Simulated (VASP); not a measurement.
# ZrTiN2 (P4/mmm) in VASP: further runs, part 2 of 3

VASP 6.6.1.

### Step 3. Single point, r2SCAN

This run uses another cell than the first one, of 10.23 Å³/atom, 1.045 times its volume.

Input file POSCAR:

```
ZrTiN2
1.0
    3.0721581467      0.0000000000      0.0000000000
    0.0000000000      3.0721581467      0.0000000000
    0.0000000000      0.0000000000      4.3374184025
Zr Ti N
1 1 2
Direct
    0.0000000000      0.0000000000      0.0000000000
    0.5000000000      0.5000000000      0.5000000000
    0.0000000000      0.0000000000      0.5000000000
    0.5000000000      0.5000000000      0.0000000000
```

Input file INCAR.step1:

```
SYSTEM = ZrTiN2
ALGO = Normal
EDIFF = 1E-4
ENCUT = 520
GGA = PE
ISMEAR = -1
LASPH = .TRUE.
LCHARG = .FALSE.
LREAL = .FALSE.
LWAVE = .TRUE.
NBANDS = 25
NELM = 80
PREC = Accurate
SIGMA = 0.1
```

Input file INCAR.step2:

```
SYSTEM = ZrTiN2
ALGO = Normal
EDIFF = 1E-6
ENCUT = 520
ISIF = 2
ISMEAR = -1
ISTART = 1
LASPH = .TRUE.
LCHARG = .FALSE.
LMIXTAU = .TRUE.
LREAL = .FALSE.
LWAVE = .FALSE.
METAGGA = R2SCAN
NBANDS = 25
NELM = 80
PREC = Accurate
SIGMA = 0.1
```

Input file KPOINTS:

```
k-points
0
G
  7 7 5
  0 0 0
```

Potentials or basis: VASP PAW PBE potentials, release 64 (Zr_sv, Ti_sv, N).

The run is started by

```
> cat potpaw_PBE.64/Zr_sv/POTCAR potpaw_PBE.64/Ti_sv/POTCAR potpaw_PBE.64/N/POTCAR > POTCAR
> cp INCAR.step1 INCAR
> mpirun -np 1 vasp_std > vasp.out
> cp INCAR.step2 INCAR
> mpirun -np 1 vasp_std > vasp.out
```

OUTCAR:

```text
SYSTEM = ZrTiN2
   EDIFF = 1E-6
   ENCUT = 520
   ISIF = 2
   ISMEAR = -1
   ISTART = 1
   LASPH = .TRUE.
   LREAL = .FALSE.
   METAGGA = R2SCAN
   NELM = 80
   PREC = Accurate

 ion  position               nearest neighbor table
   1  0.000  0.000  0.000-   3 2.17   3 2.17   4 2.17   4 2.17   4 2.17   4 2.17   2 3.07   2 3.07
                             2 3.07   2 3.07   2 3.07   2 3.07   2 3.07   2 3.07
   2  0.500  0.500  0.500-   4 2.17   4 2.17   3 2.17   3 2.17   3 2.17   3 2.17   1 3.07   1 3.07
                             1 3.07   1 3.07   1 3.07   1 3.07   1 3.07   1 3.07
   3  0.000  0.000  0.500-   1 2.17   1 2.17   2 2.17   2 2.17   2 2.17   2 2.17
   4  0.500  0.500  0.000-   2 2.17   2 2.17   1 2.17   1 2.17   1 2.17   1 2.17

  LATTYP: Found a simple tetragonal cell.
 ALAT       =     3.0721581467
 C/A-ratio  =     1.4118473709

  Lattice vectors:

 A1 = (   3.0721581467,   0.0000000000,   0.0000000000)
 A2 = (   0.0000000000,   3.0721581467,   0.0000000000)
 A3 = (   0.0000000000,   0.0000000000,   4.3374184025)

Analysis of symmetry for initial positions (statically):
=====================================================================
 Subroutine PRICEL returns:
 Original cell was already a primitive cell.

 Routine SETGRP: Setting up the symmetry group for a
 simple tetragonal supercell.

 Subroutine GETGRP returns: Found 16 space group operations
 (whereof 16 operations were pure point group operations)
 out of a pool of 16 trial point group operations.

The static configuration has the point symmetry D_4h.

Analysis of symmetry for dynamics (positions and initial velocities):
=====================================================================
 Subroutine PRICEL returns:
 Original cell was already a primitive cell.

 Routine SETGRP: Setting up the symmetry group for a
 simple tetragonal supercell.

 Subroutine GETGRP returns: Found 16 space group operations
 (whereof 16 operations were pure point group operations)
 out of a pool of 16 trial point group operations.

The dynamic configuration has the point symmetry D_4h.

 Subroutine INISYM returns: Found 16 space group operations
 (whereof 16 operations are pure point group operations),
 and found     1 'primitive' translations

----------------------------------------------------------------------------------------

                                     Primitive cell

  volume of cell :      40.9372

  direct lattice vectors                    reciprocal lattice vectors
     3.072158147  0.000000000  0.000000000     0.325504076  0.000000000  0.000000000
     0.000000000  3.072158147  0.000000000     0.000000000  0.325504076  0.000000000
     0.000000000  0.000000000  4.337418402     0.000000000  0.000000000  0.230551888

  length of vectors
     3.072158147  3.072158147  4.337418402     0.325504076  0.325504076  0.230551888

  position of ions in fractional coordinates (direct lattice)
     0.000000000  0.000000000  0.000000000
     0.500000000  0.500000000  0.500000000
     0.000000000  0.000000000  0.500000000
     0.500000000  0.500000000  0.000000000

  ion indices of the primitive-cell ions
   primitive index   ion index
                 1           1
                 2           2
                 3           3
                 4           4

----------------------------------------------------------------------------------------

 KPOINTS: k-points

Automatic generation of k-mesh.
[... 26 lines left out ...]
  0.428571  0.000000  0.000000      4.000000
  0.142857  0.142857  0.000000      4.000000
  0.285714  0.142857  0.000000      8.000000
[... 16 lines left out ...]
  0.285714  0.000000  0.400000      8.000000
  0.428571  0.000000  0.400000      8.000000
 [... further k-points ...]
   k-points           NKPTS =     30   k-points in BZ     NKDIM =     30   number of bands    NBANDS=     25
   number of dos      NEDOS =    301   number of ions     NIONS =      4
   total plane-waves  NPLWV =  18432
   dimension x,y,z NGX =    24 NGY =   24 NGZ =   32
   dimension x,y,z NGXF=    48 NGYF=   48 NGZF=   64
   ions per type =               1   1   2
   NGX,Y,Z   is equivalent  to a cutoff of  12.99, 12.99, 12.27 a.u.
   NGXF,Y,Z  is equivalent  to a cutoff of  25.97, 25.97, 24.53 a.u.
 SYSTEM =  ZrTiN2
   PREC   = accura    normal or accurate (medium, high low for compatibility)
   ISTART =      1    job   : 0-new  1-cont  2-samecut
   ICHARG =      0    charge: 1-file 2-atom 10-const
   ISPIN  =      1    spin polarized calculation?
   LNONCOLLINEAR =      F non collinear calculations
   LSORBIT =      F    spin-orbit coupling
   LASPH  =      T    aspherical Exc in radial PAW
   ENCUT  =  520.0 eV  38.22 Ry    6.18 a.u.   5.71  5.71  8.06*2*pi/ulx,y,z
   NELM   =     80;   NELMIN=  2; NELMDL=  0     # of ELM steps
   EDIFF  = 0.1E-05   stopping-criterion for ELM
   LREAL  =      F    real-space projection
   EDIFFG = 0.1E-04   stopping-criterion for IOM
   NSW    =      0    number of steps for IOM
   IBRION =     -1    ionic relax: 0-MD 1-quasi-New 2-CG
   NFREE  =      0    steps in history (QN), initial steepest desc. (CG)
   ISIF   =      2    stress and relaxation
   ISYM   =      2    0-nonsym 1-usesym 2-fastsym
   POTIM  = 0.5000    time-step for ionic-motion
   TEBEG  =    0.0;   TEEND  =   0.0 temperature during run
   PSTRESS=    0.0 pullay stress
   NELECT =      34.0000    total number of electrons
   NUPDOWN=      -1.0000    fix difference up-down
   EMIN   =  10.00;   EMAX   =-10.00  energy-range for DOS
   EFERMI =   0.00;   METHOD = LEGACY
   ISMEAR =    -1;   SIGMA  =   0.10  broadening in eV -4-tet -1-fermi 0-gaus
   EFERMI_NEDOS =   21; number of points for ismear=-14 and -15
   IALGO  =     38    algorithm
   IMIX   =      4    mixing-type and parameters
     AMIX     =   0.40;   BMIX     =  1.00
     AMIX_MAG =   1.60;   BMIX_MAG =  1.00
  volume/ion in A,a.u.               =      10.23        69.06
  Fermi-wavevector in a.u.,A,eV,Ry     =   1.538845  2.907996 32.219210  2.368045
  Thomas-Fermi vector in A             =   2.645157
   LORBIT       =      0    0 simple, 1 ext, 2 COOP (PROOUT), +10 PAW based schemes
   METAGGA = R2SCAN    functional components
   LHFCALC =     F    Hartree Fock is set to
   AEXX    =    0.0000 exact exchange contribution
   IVDW    =     0    specifies the selected vdW correction
   LEPSILON=     F    determine dielectric tensor
   LRPA    =     F    only Hartree local field effects (RPA)
 non-spin polarized calculation
  energy-cutoff  :      520.00
  volume of cell :       40.94
 maximum number of plane-waves:      1120
 NGX is ok and might be reduce to    24
   NGX = 11   NGY = 11   NGZ = 17

 number of electron      34.0000011 magnetization

 Free energy of the ion-electron system (eV)
  ---------------------------------------------------
  ext. energy  EPLUGINS =         0.00000000
  ---------------------------------------------------
  free energy    TOTEN  =       -61.39165455 eV

  energy without entropy =      -61.34161699  energy(sigma->0) =      -61.36663577

 E-fermi :  12.6293     XC(G=0): -13.8601

 val. band max:       12.5808811676   @ k =   0.1429   0.1429   0.4000
 cond. band min:      12.6661604885   @ k =   0.2857   0.0000   0.0000
 fundamental gap:      0.0852793210
 Fermi energy:        12.6293066634

 k-point     1 :       0.0000    0.0000    0.0000
  band No.  band energies     occupation
      1     -47.7125      2.00000
      2     -38.2858      2.00000
      3     -22.9915      2.00000
      4     -22.8602      2.00000
      5     -22.8602      2.00000
      6     -15.8869      2.00000
[... 661 lines left out ...]
     24      17.9690      0.00000
     25      18.8012      0.00000

 [... further k-points ...]

------------------------ aborting loop because EDIFF is reached ----------------------------------------

  FORCE on cell =-STRESS in cart. coord.  units (eV):
  Direction    XX          YY          ZZ          XY          YZ          ZX
  --------------------------------------------------------------------------------------
  -------------------------------------------------------------------------------------
  Total        5.5643477      5.5643477      5.1406565      0.0000000     -0.0000000      0.0000000
  in kB      217.7741796    217.7741796    201.1920038      0.0000000     -0.0000000      0.0000000
  external PRESSURE =     212.2467877 kB  Pullay stress =       0.0000000 kB

 VOLUME and BASIS-vectors are now :
 -----------------------------------------------------------------------------
  energy-cutoff  :      520.00
  volume of cell :       40.94
      direct lattice vectors                 reciprocal lattice vectors
     3.072158147  0.000000000  0.000000000     0.325504076  0.000000000  0.000000000
     0.000000000  3.072158147  0.000000000     0.000000000  0.325504076  0.000000000
     0.000000000  0.000000000  4.337418402     0.000000000  0.000000000  0.230551888

 POSITION                                       TOTAL-FORCE (eV/Angst)
 -----------------------------------------------------------------------------------
      0.00000      0.00000      0.00000         0.000000      0.000000      0.000000
      1.53608      1.53608      2.16871         0.000000      0.000000      0.000000
      0.00000      0.00000      2.16871         0.000000      0.000000      0.000000
      1.53608      1.53608      0.00000         0.000000      0.000000      0.000000
 -----------------------------------------------------------------------------------
    total drift:                                0.000000     -0.000000     -0.000000

  FREE ENERGIE OF THE ION-ELECTRON SYSTEM (eV)
  ---------------------------------------------------
  free  energy   TOTEN  =       -61.3916545536 eV

  energy  without entropy=      -61.3416169879  energy(sigma->0) =      -61.36663577
```

Wall time 40 s (1 thread of Intel Xeon Platinum 8481C at 2.70GHz (Sapphire Rapids), shared host); peak memory 0.17 GiB.

What came out:

| Property | Result |
| --- | --- |
| Free energy | -61.3917 eV |
| Pressure | 21.2 GPa |
| Band gap on the k mesh | none (metal or under the smearing width) |

Stress tensor (GPa, compression positive):
```
21.78  0.00  0.00
 0.00 21.78  0.00
 0.00  0.00 20.12
```

Caveat: so large a pressure means that the cell lies far from this level's equilibrium, or that cutoff or potentials fall short; the potentials were made for another functional, which shifts forces and pressure.

(Part 2 of 3 ends here.)
